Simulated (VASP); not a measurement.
# Ir3Rh (Pm-3m) in VASP: notebook

Ir3Rh is run at these levels: PBEsol, LDA, BLYP; tasks: single point.

Everything below comes from runs of VASP 6.6.1. Logs are shortened: lines on timing, memory, paths and dates and some standing lists are left out, and cuts for length are marked.

## 1. The cell of the first run

The structure is cubic, space group Pm-3m (No. 221). Conventional cell: a = 3.840 Å, b = 3.840 Å, c = 3.840 Å, α = 90.00°, β = 90.00°, γ = 90.00°. Within 3.6 Å of Ir (site symmetry 4/mmm) lie 8 Ir at 2.72 Å and 4 Rh at 2.72 Å. Within 3.6 Å of Rh (site symmetry m-3m) lie 12 Ir at 2.72 Å.

## 2. Single point, PBEsol

The input, INCAR:

```
SYSTEM = Ir3Rh
PREC = Accurate
ENCUT = 520
EDIFF = 1E-6
ISMEAR = -1
SIGMA = 0.1
LREAL = .False.
LASPH = .True.
NELM = 80
ALGO = Normal
ISIF = 2
LWAVE = .False.
LCHARG = .True.
GGA = PS
LELF = .True.
LVHAR = .True.
NBANDS = 29
```

The input, KPOINTS:

```
Automatic mesh
0
Gamma
  6 6 6
  0 0 0
```

The input, POSCAR:

```
Ir3Rh
1.0
    3.8403360000      0.0000000000      0.0000000000
    0.0000000000      3.8403360000      0.0000000000
    0.0000000000      0.0000000000      3.8403360000
Ir Rh
3 1
Direct
    0.5000000000      0.0000000000      0.5000000000
    0.0000000000      0.5000000000      0.5000000000
    0.5000000000      0.5000000000      0.0000000000
    0.0000000000      0.0000000000      0.0000000000
```

Potentials or basis: VASP PAW PBE potentials, release 64 (Ir, Rh_pv).

The run is started by

```console
> cat potpaw_PBE.64/Ir/POTCAR potpaw_PBE.64/Rh_pv/POTCAR > POTCAR
> mpirun -np 1 vasp_std > vasp.out
```

OUTCAR:

```text
SYSTEM = Ir3Rh
   PREC = Accurate
   ENCUT = 520
   EDIFF = 1E-6
   ISMEAR = -1
   LREAL = .False.
   LASPH = .True.
   NELM = 80
   ISIF = 2
   GGA = PS

 ion  position               nearest neighbor table
   1  0.500  0.000  0.500-   2 2.72   3 2.72   4 2.72   3 2.72   4 2.72   2 2.72   3 2.72   3 2.72
                             2 2.72   4 2.72   4 2.72   2 2.72
   2  0.000  0.500  0.500-   1 2.72   3 2.72   4 2.72   3 2.72   4 2.72   1 2.72   4 2.72   4 2.72
                             1 2.72   3 2.72   3 2.72   1 2.72
   3  0.500  0.500  0.000-   1 2.72   2 2.72   4 2.72   1 2.72   2 2.72   1 2.72   4 2.72   1 2.72
                             2 2.72   4 2.72   2 2.72   4 2.72
   4  0.000  0.000  0.000-   1 2.72   2 2.72   3 2.72   1 2.72   2 2.72   2 2.72   3 2.72   2 2.72
                             1 2.72   3 2.72   1 2.72   3 2.72

  LATTYP: Found a simple cubic cell.
 ALAT       =     3.8403360000

  Lattice vectors:

 A1 = (   3.8403360000,   0.0000000000,   0.0000000000)
 A2 = (   0.0000000000,   3.8403360000,   0.0000000000)
 A3 = (   0.0000000000,   0.0000000000,   3.8403360000)

Analysis of symmetry for initial positions (statically):
=====================================================================
 Subroutine PRICEL returns:
 Original cell was already a primitive cell.

 Routine SETGRP: Setting up the symmetry group for a
 simple cubic supercell.

 Subroutine GETGRP returns: Found 48 space group operations
 (whereof 48 operations were pure point group operations)
 out of a pool of 48 trial point group operations.

The static configuration has the point symmetry O_h .

Analysis of symmetry for dynamics (positions and initial velocities):
=====================================================================
 Subroutine PRICEL returns:
 Original cell was already a primitive cell.

 Routine SETGRP: Setting up the symmetry group for a
 simple cubic supercell.

 Subroutine GETGRP returns: Found 48 space group operations
 (whereof 48 operations were pure point group operations)
 out of a pool of 48 trial point group operations.

The dynamic configuration has the point symmetry O_h .

 Subroutine INISYM returns: Found 48 space group operations
 (whereof 48 operations are pure point group operations),
 and found     1 'primitive' translations

----------------------------------------------------------------------------------------

                                     Primitive cell

  volume of cell :      56.6380

  direct lattice vectors                    reciprocal lattice vectors
     3.840336000  0.000000000  0.000000000     0.260393882  0.000000000  0.000000000
     0.000000000  3.840336000  0.000000000     0.000000000  0.260393882  0.000000000
     0.000000000  0.000000000  3.840336000     0.000000000  0.000000000  0.260393882

  length of vectors
     3.840336000  3.840336000  3.840336000     0.260393882  0.260393882  0.260393882

  position of ions in fractional coordinates (direct lattice)
     0.500000000  0.000000000  0.500000000
     0.000000000  0.500000000  0.500000000
     0.500000000  0.500000000  0.000000000
     0.000000000  0.000000000  0.000000000

  ion indices of the primitive-cell ions
   primitive index   ion index
                 1           1
                 2           2
                 3           3
                 4           4

----------------------------------------------------------------------------------------

 KPOINTS: Automatic mesh

Automatic generation of k-mesh.
 Grid dimensions read from file:
 generate k-points for:    6    6    6

 Generating k-lattice:

  Cartesian coordinates                     Fractional coordinates (reciprocal lattice)
     0.043398980  0.000000000  0.000000000     0.166666667  0.000000000  0.000000000
     0.000000000  0.043398980  0.000000000     0.000000000  0.166666667  0.000000000
     0.000000000  0.000000000  0.043398980     0.000000000  0.000000000  0.166666667

  Length of vectors
     0.043398980  0.043398980  0.043398980

  Shift w.r.t. Gamma in fractional coordinates (k-lattice)
     0.000000000  0.000000000  0.000000000

 Subroutine IBZKPT returns following result:
 ===========================================

 Found     20 irreducible k-points:

 Following reciprocal coordinates:
            Coordinates               Weight
  0.000000  0.000000  0.000000      1.000000
  0.166667  0.000000  0.000000      6.000000
  0.333333  0.000000  0.000000      6.000000
  0.500000  0.000000  0.000000      3.000000
  0.166667  0.166667  0.000000     12.000000
  0.333333  0.166667  0.000000     24.000000
[... 12 lines left out ...]
  0.500000  0.500000  0.333333      6.000000
  0.500000  0.500000  0.500000      1.000000
   k-points           NKPTS =     20   k-points in BZ     NKDIM =     20   number of bands    NBANDS=     29
   number of dos      NEDOS =    301   number of ions     NIONS =      4
   total plane-waves  NPLWV =  27000
   dimension x,y,z NGX =    30 NGY =   30 NGZ =   30
   dimension x,y,z NGXF=    60 NGYF=   60 NGZF=   60
   ions per type =               3   1
   NGX,Y,Z   is equivalent  to a cutoff of  12.99, 12.99, 12.99 a.u.
   NGXF,Y,Z  is equivalent  to a cutoff of  25.97, 25.97, 25.97 a.u.
 SYSTEM =  Ir3Rh
   PREC   = accura    normal or accurate (medium, high low for compatibility)
   ISTART =      0    job   : 0-new  1-cont  2-samecut
   ICHARG =      2    charge: 1-file 2-atom 10-const
   ISPIN  =      1    spin polarized calculation?
   LNONCOLLINEAR =      F non collinear calculations
   LSORBIT =      F    spin-orbit coupling
   LASPH  =      T    aspherical Exc in radial PAW
   ENCUT  =  520.0 eV  38.22 Ry    6.18 a.u.   7.14  7.14  7.14*2*pi/ulx,y,z
   NELM   =     80;   NELMIN=  2; NELMDL= -5     # of ELM steps
   EDIFF  = 0.1E-05   stopping-criterion for ELM
   LREAL  =      F    real-space projection
   EDIFFG = 0.1E-04   stopping-criterion for IOM
   NSW    =      0    number of steps for IOM
   IBRION =     -1    ionic relax: 0-MD 1-quasi-New 2-CG
   NFREE  =      0    steps in history (QN), initial steepest desc. (CG)
   ISIF   =      2    stress and relaxation
   ISYM   =      2    0-nonsym 1-usesym 2-fastsym
   POTIM  = 0.5000    time-step for ionic-motion
   TEBEG  =    0.0;   TEEND  =   0.0 temperature during run
   PSTRESS=    0.0 pullay stress
   NELECT =      42.0000    total number of electrons
   NUPDOWN=      -1.0000    fix difference up-down
   EMIN   =  10.00;   EMAX   =-10.00  energy-range for DOS
   EFERMI =   0.00;   METHOD = LEGACY
   ISMEAR =    -1;   SIGMA  =   0.10  broadening in eV -4-tet -1-fermi 0-gaus
   EFERMI_NEDOS =   21; number of points for ismear=-14 and -15
   IALGO  =     38    algorithm
   IMIX   =      4    mixing-type and parameters
     AMIX     =   0.40;   BMIX     =  1.00
     AMIX_MAG =   1.60;   BMIX_MAG =  1.00
  volume/ion in A,a.u.               =      14.16        95.55
  Fermi-wavevector in a.u.,A,eV,Ry     =   1.481797  2.800190 29.874615  2.195722
  Thomas-Fermi vector in A             =   2.595663
   LORBIT       =      0    0 simple, 1 ext, 2 COOP (PROOUT), +10 PAW based schemes
   GGA     = PS    functional components
   LHFCALC =     F    Hartree Fock is set to
   AEXX    =    0.0000 exact exchange contribution
   IVDW    =     0    specifies the selected vdW correction
   LEPSILON=     F    determine dielectric tensor
   LRPA    =     F    only Hartree local field effects (RPA)
 non-spin polarized calculation
  energy-cutoff  :      520.00
  volume of cell :       56.64
 maximum number of plane-waves:      1568
 NGX is ok and might be reduce to    30
   NGX = 15   NGY = 15   NGZ = 15

 number of electron      42.0000011 magnetization

 Free energy of the ion-electron system (eV)
  ---------------------------------------------------
  ext. energy  EPLUGINS =         0.00000000
  ---------------------------------------------------
  free energy    TOTEN  =       -37.74611065 eV

  energy without entropy =      -37.63563808  energy(sigma->0) =      -37.69087437

 E-fermi :  10.4314     XC(G=0): -14.0861

 val. band max:       10.3994557768   @ k =   0.5000   0.0000   0.0000
 cond. band min:      10.4734709780   @ k =   0.3333   0.3333   0.0000
 fundamental gap:      0.0740152012
 Fermi energy:        10.4314472207

 k-point     1 :       0.0000    0.0000    0.0000
  band No.  band energies     occupation
      1     -36.5525      2.00000
      2     -36.5525      2.00000
      3     -36.5525      2.00000
      4       0.0339      2.00000
      5       2.9247      2.00000
      6       3.0776      2.00000
[... 21 lines left out ...]
     28      20.7249      0.00000
     29      20.7249      0.00000

 k-point     2 :       0.1667    0.0000    0.0000
  band No.  band energies     occupation
      1     -36.5553      2.00000
      2     -36.5531      2.00000
      3     -36.5531      2.00000
      4       0.4293      2.00000
      5       3.1705      2.00000
      6       3.2900      2.00000
[... 21 lines left out ...]
     28      19.9625      0.00000
     29      20.6539      0.00000

 k-point     3 :       0.3333    0.0000    0.0000
  band No.  band energies     occupation
      1     -36.5609      2.00000
      2     -36.5543      2.00000
      3     -36.5543      2.00000
      4       1.5066      2.00000
      5       3.5069      2.00000
      6       3.9508      2.00000
[... 21 lines left out ...]
     28      19.1444      0.00000
     29      19.9453      0.00000

 k-point     4 :       0.5000    0.0000    0.0000
  band No.  band energies     occupation
      1     -36.5637      2.00000
      2     -36.5549      2.00000
      3     -36.5549      2.00000
      4       2.5332      2.00000
      5       3.3279      2.00000
      6       4.4168      2.00000
[... 21 lines left out ...]
     28      19.2659      0.00000
     29      19.7060      0.00000

 k-point     5 :       0.1667    0.1667    0.0000
  band No.  band energies     occupation
      1     -36.5566      2.00000
      2     -36.5545      2.00000
      3     -36.5537      2.00000
      4       0.8027      2.00000
      5       3.4345      2.00000
      6       3.5324      2.00000
[... 21 lines left out ...]
     28      18.9771      0.00000
     29      21.4877      0.00000
[... 382 lines left out ...]
     28      17.9004      0.00000
     29      17.9004      0.00000

 k-point    18 :       0.5000    0.3333    0.3333
  band No.  band energies     occupation
      1     -36.5584      2.00000
      2     -36.5584      2.00000
      3     -36.5562      2.00000
      4       2.9596      2.00000
      5       3.1807      2.00000
      6       3.4985      2.00000
[... 21 lines left out ...]
     28      17.1914      0.00000
     29      17.9310      0.00000

 k-point    19 :       0.5000    0.5000    0.3333
  band No.  band energies     occupation
      1     -36.5575      2.00000
      2     -36.5575      2.00000
      3     -36.5568      2.00000
      4       3.0124      2.00000
      5       3.0124      2.00000
      6       3.0277      2.00000
[... 21 lines left out ...]
     28      18.1126      0.00000
     29      18.1144      0.00000

 k-point    20 :       0.5000    0.5000    0.5000
  band No.  band energies     occupation
      1     -36.5567      2.00000
      2     -36.5567      2.00000
      3     -36.5567      2.00000
      4       2.7623      2.00000
      5       2.7623      2.00000
      6       2.7623      2.00000
[... 21 lines left out ...]
     28      17.4566      0.00000
     29      17.4566      0.00000

------------------------ aborting loop because EDIFF is reached ----------------------------------------

  FORCE on cell =-STRESS in cart. coord.  units (eV):
  Direction    XX          YY          ZZ          XY          YZ          ZX
  --------------------------------------------------------------------------------------
  -------------------------------------------------------------------------------------
  Total       -2.0778694     -2.0778694     -2.0778694     -0.0000000      0.0000000     -0.0000000
  in kB      -58.7788594    -58.7788594    -58.7788594     -0.0000000      0.0000000     -0.0000000
  external PRESSURE =     -58.7788594 kB  Pullay stress =       0.0000000 kB

 VOLUME and BASIS-vectors are now :
 -----------------------------------------------------------------------------
  energy-cutoff  :      520.00
  volume of cell :       56.64
      direct lattice vectors                 reciprocal lattice vectors
     3.840336000  0.000000000  0.000000000     0.260393882  0.000000000  0.000000000
     0.000000000  3.840336000  0.000000000     0.000000000  0.260393882  0.000000000
     0.000000000  0.000000000  3.840336000     0.000000000  0.000000000  0.260393882

 POSITION                                       TOTAL-FORCE (eV/Angst)
 -----------------------------------------------------------------------------------
      1.92017      0.00000      1.92017         0.000000      0.000000      0.000000
      0.00000      1.92017      1.92017         0.000000      0.000000      0.000000
      1.92017      1.92017      0.00000         0.000000      0.000000      0.000000
      0.00000      0.00000      0.00000         0.000000      0.000000      0.000000
 -----------------------------------------------------------------------------------
    total drift:                                0.000000      0.000000     -0.000000

  FREE ENERGIE OF THE ION-ELECTRON SYSTEM (eV)
  ---------------------------------------------------
  free  energy   TOTEN  =       -37.7461106502 eV

  energy  without entropy=      -37.6356380846  energy(sigma->0) =      -37.69087437
```

Run time: 17 s. Hardware: 1 thread of Intel Xeon 6975P-C (Granite Rapids), shared host; peak memory 0.18 GiB.

Results:

| Item | Value |
| --- | --- |
| Free energy | -37.7461 eV |
| Pressure | -5.9 GPa |
| Band gap on the k mesh | zero (band 21 reaches 11.52 eV, above the bottom of band 22 at 9.25 eV) |

Levels at points of the mesh, in eV from the Fermi level:
| k point | band 18 | band 19 | band 20 | band 21 | band 22 | band 23 | band 24 | band 25 |
| --- | --- | --- | --- | --- | --- | --- | --- | --- |
| (0.00, 0.00, 0.00) | 1.05 | 1.05 | 1.05 | 1.09 | 1.66 | 1.66 | 1.66 | 2.06 |
| (0.50, 0.00, 0.00) | -1.63 | -1.63 | -1.62 | -1.53 | -0.40 | -0.03 | 1.05 | 1.67 |
| (0.50, 0.50, 0.00) | -2.21 | -2.19 | -1.39 | -1.39 | -1.18 | -1.08 | 2.25 | 3.03 |
| (0.50, 0.50, 0.50) | -0.33 | -0.33 | 0.62 | 0.62 | 0.62 | 0.71 | 0.71 | 1.10 |

Caveat: the PAW data sets were made with another functional, which shifts forces and pressure a little; spin-orbit coupling is left out, which moves the levels of the heavy elements.

## 3. Single point, LDA

The input, INCAR:

```
SYSTEM = Ir3Rh
PREC = Accurate
ENCUT = 520
EDIFF = 1E-7
ISMEAR = -1
SIGMA = 0.1
LREAL = .False.
LASPH = .True.
NELM = 100
ALGO = Normal
ISIF = 2
LWAVE = .False.
LCHARG = .False.
NBANDS = 29
```

The input, KPOINTS:

```
regular mesh
0
Gamma
  6 6 6
  0 0 0
```

POSCAR is that of step 2.

Potentials or basis: VASP PAW LDA potentials, release 64 (Ir, Rh_pv).

The run is started by

```console
> cat potpaw_LDA.64/Ir/POTCAR potpaw_LDA.64/Rh_pv/POTCAR > POTCAR
> mpirun -np 1 vasp_std > vasp.out
```

It took 19 s on 1 thread of Intel Xeon 6975P-C (Granite Rapids), shared host; peak memory 0.16 GiB.

Results (log left out):

- Free energy: -39.7758 eV
- Pressure: -10.4 GPa
- Band gap on the k mesh: zero (band 21 reaches 11.56 eV, above the bottom of band 22 at 9.27 eV)

Levels at points of the mesh, in eV from the Fermi level:
| k point | band 18 | band 19 | band 20 | band 21 | band 22 | band 23 | band 24 | band 25 |
| --- | --- | --- | --- | --- | --- | --- | --- | --- |
| (0.00, 0.00, 0.00) | 1.05 | 1.05 | 1.05 | 1.09 | 1.65 | 1.65 | 1.65 | 2.14 |
| (0.50, 0.00, 0.00) | -1.64 | -1.64 | -1.61 | -1.53 | -0.40 | -0.03 | 1.05 | 1.66 |
| (0.50, 0.50, 0.00) | -2.21 | -2.19 | -1.40 | -1.40 | -1.19 | -1.09 | 2.28 | 3.06 |
| (0.50, 0.50, 0.50) | -0.25 | -0.25 | 0.62 | 0.62 | 0.62 | 0.71 | 0.71 | 1.09 |

Caveat: spin-orbit coupling is left out, which moves the levels of the heavy elements.

## 4. Single point, BLYP

The input, INCAR:

```
SYSTEM = Ir3Rh
AGGAC    = 1.0          
AGGAX    = 1.0          
ALDAC    = 0.0          
ALDAX    = 1.0          
ALGO     = Normal         ! electronic algorithm
EDIFF    = 1E-6           ! SCF threshold, eV
ENCUT    = 520            ! plane-wave cutoff, eV
GGA      = B5             ! functional
ISIF     = 2              ! what is computed and relaxed
ISMEAR   = -1             ! smearing method
LASPH    = .TRUE.         ! aspherical terms in the spheres
LCHARG   = .FALSE.        ! write CHGCAR
LREAL    = .FALSE.        ! projectors in reciprocal space
LWAVE    = .FALSE.        ! write WAVECAR
NBANDS   = 29             ! bands
NELM     = 100            ! most SCF steps
PREC     = Accurate       ! precision mode
SIGMA    = 0.1            ! smearing width, eV
```

The input, KPOINTS:

```
k-points
0
G
  6 6 6
  0 0 0
```

POSCAR is that of step 3.

Potentials or basis: VASP PAW PBE potentials, release 64 (Ir, Rh_pv).

The run is started by

```console
> cat potpaw_PBE.64/Ir/POTCAR potpaw_PBE.64/Rh_pv/POTCAR > POTCAR
> mpirun -np 1 vasp_std > vasp.out
```

Wall time 28 s (1 thread of Intel Xeon 6975P-C (Granite Rapids), shared host); peak memory 0.18 GiB.

The run converged. Its results:

```
Free energy            : -28.3662 eV
Pressure               : 23.8 GPa
Band gap on the k mesh : zero (band 21 reaches 12.23 eV, above the bottom of band 22 at 9.98 eV)
```

Levels at points of the mesh, in eV from the Fermi level:
| k point | band 17 | band 18 | band 19 | band 20 | band 21 | band 22 | band 23 | band 24 | band 25 | band 26 |
| --- | --- | --- | --- | --- | --- | --- | --- | --- | --- | --- |
| (0.00, 0.00, 0.00) | 0.65 | 1.05 | 1.05 | 1.05 | 1.06 | 1.66 | 1.66 | 1.66 | 2.40 | 2.40 |
| (0.50, 0.00, 0.00) | -1.81 | -1.62 | -1.62 | -1.61 | -1.52 | -0.44 | -0.06 | 1.04 | 1.67 | 8.55 |
| (0.50, 0.50, 0.00) | -2.21 | -2.21 | -2.19 | -1.39 | -1.39 | -1.18 | -1.08 | 2.30 | 3.13 | 3.15 |
| (0.50, 0.50, 0.50) | 0.06 | 0.06 | 0.06 | 0.61 | 0.61 | 0.61 | 0.69 | 0.69 | 1.09 | 1.09 |

Caveat: the PAW data sets were made with another functional, which shifts forces and pressure a little; spin-orbit coupling is left out, which moves the levels of the heavy elements.

## 5. The runs side by side

| level | potentials or basis | gap on the mesh (eV) | pressure (GPa) |
| --- | --- | --- | --- |
| PBEsol | VASP PAW PBE potentials, release 64 (Ir, Rh_pv) | none | -5.9 |
| LDA | VASP PAW LDA potentials, release 64 (Ir, Rh_pv) | none | -10.4 |
| BLYP | VASP PAW PBE potentials, release 64 (Ir, Rh_pv) | none | 23.8 |

Alike in all rows: task single point; no spin polarisation; cell as given; k mesh 6 × 6 × 6; cutoff (eV) 520; smearing fermi-dirac 0.1 eV.

Caveats: spin-orbit coupling is left out, which moves the levels of the heavy elements; the PAW data sets were made with another functional, which shifts forces and pressure a little (some runs).

Absolute energies hang on the potentials; compare differences alone.
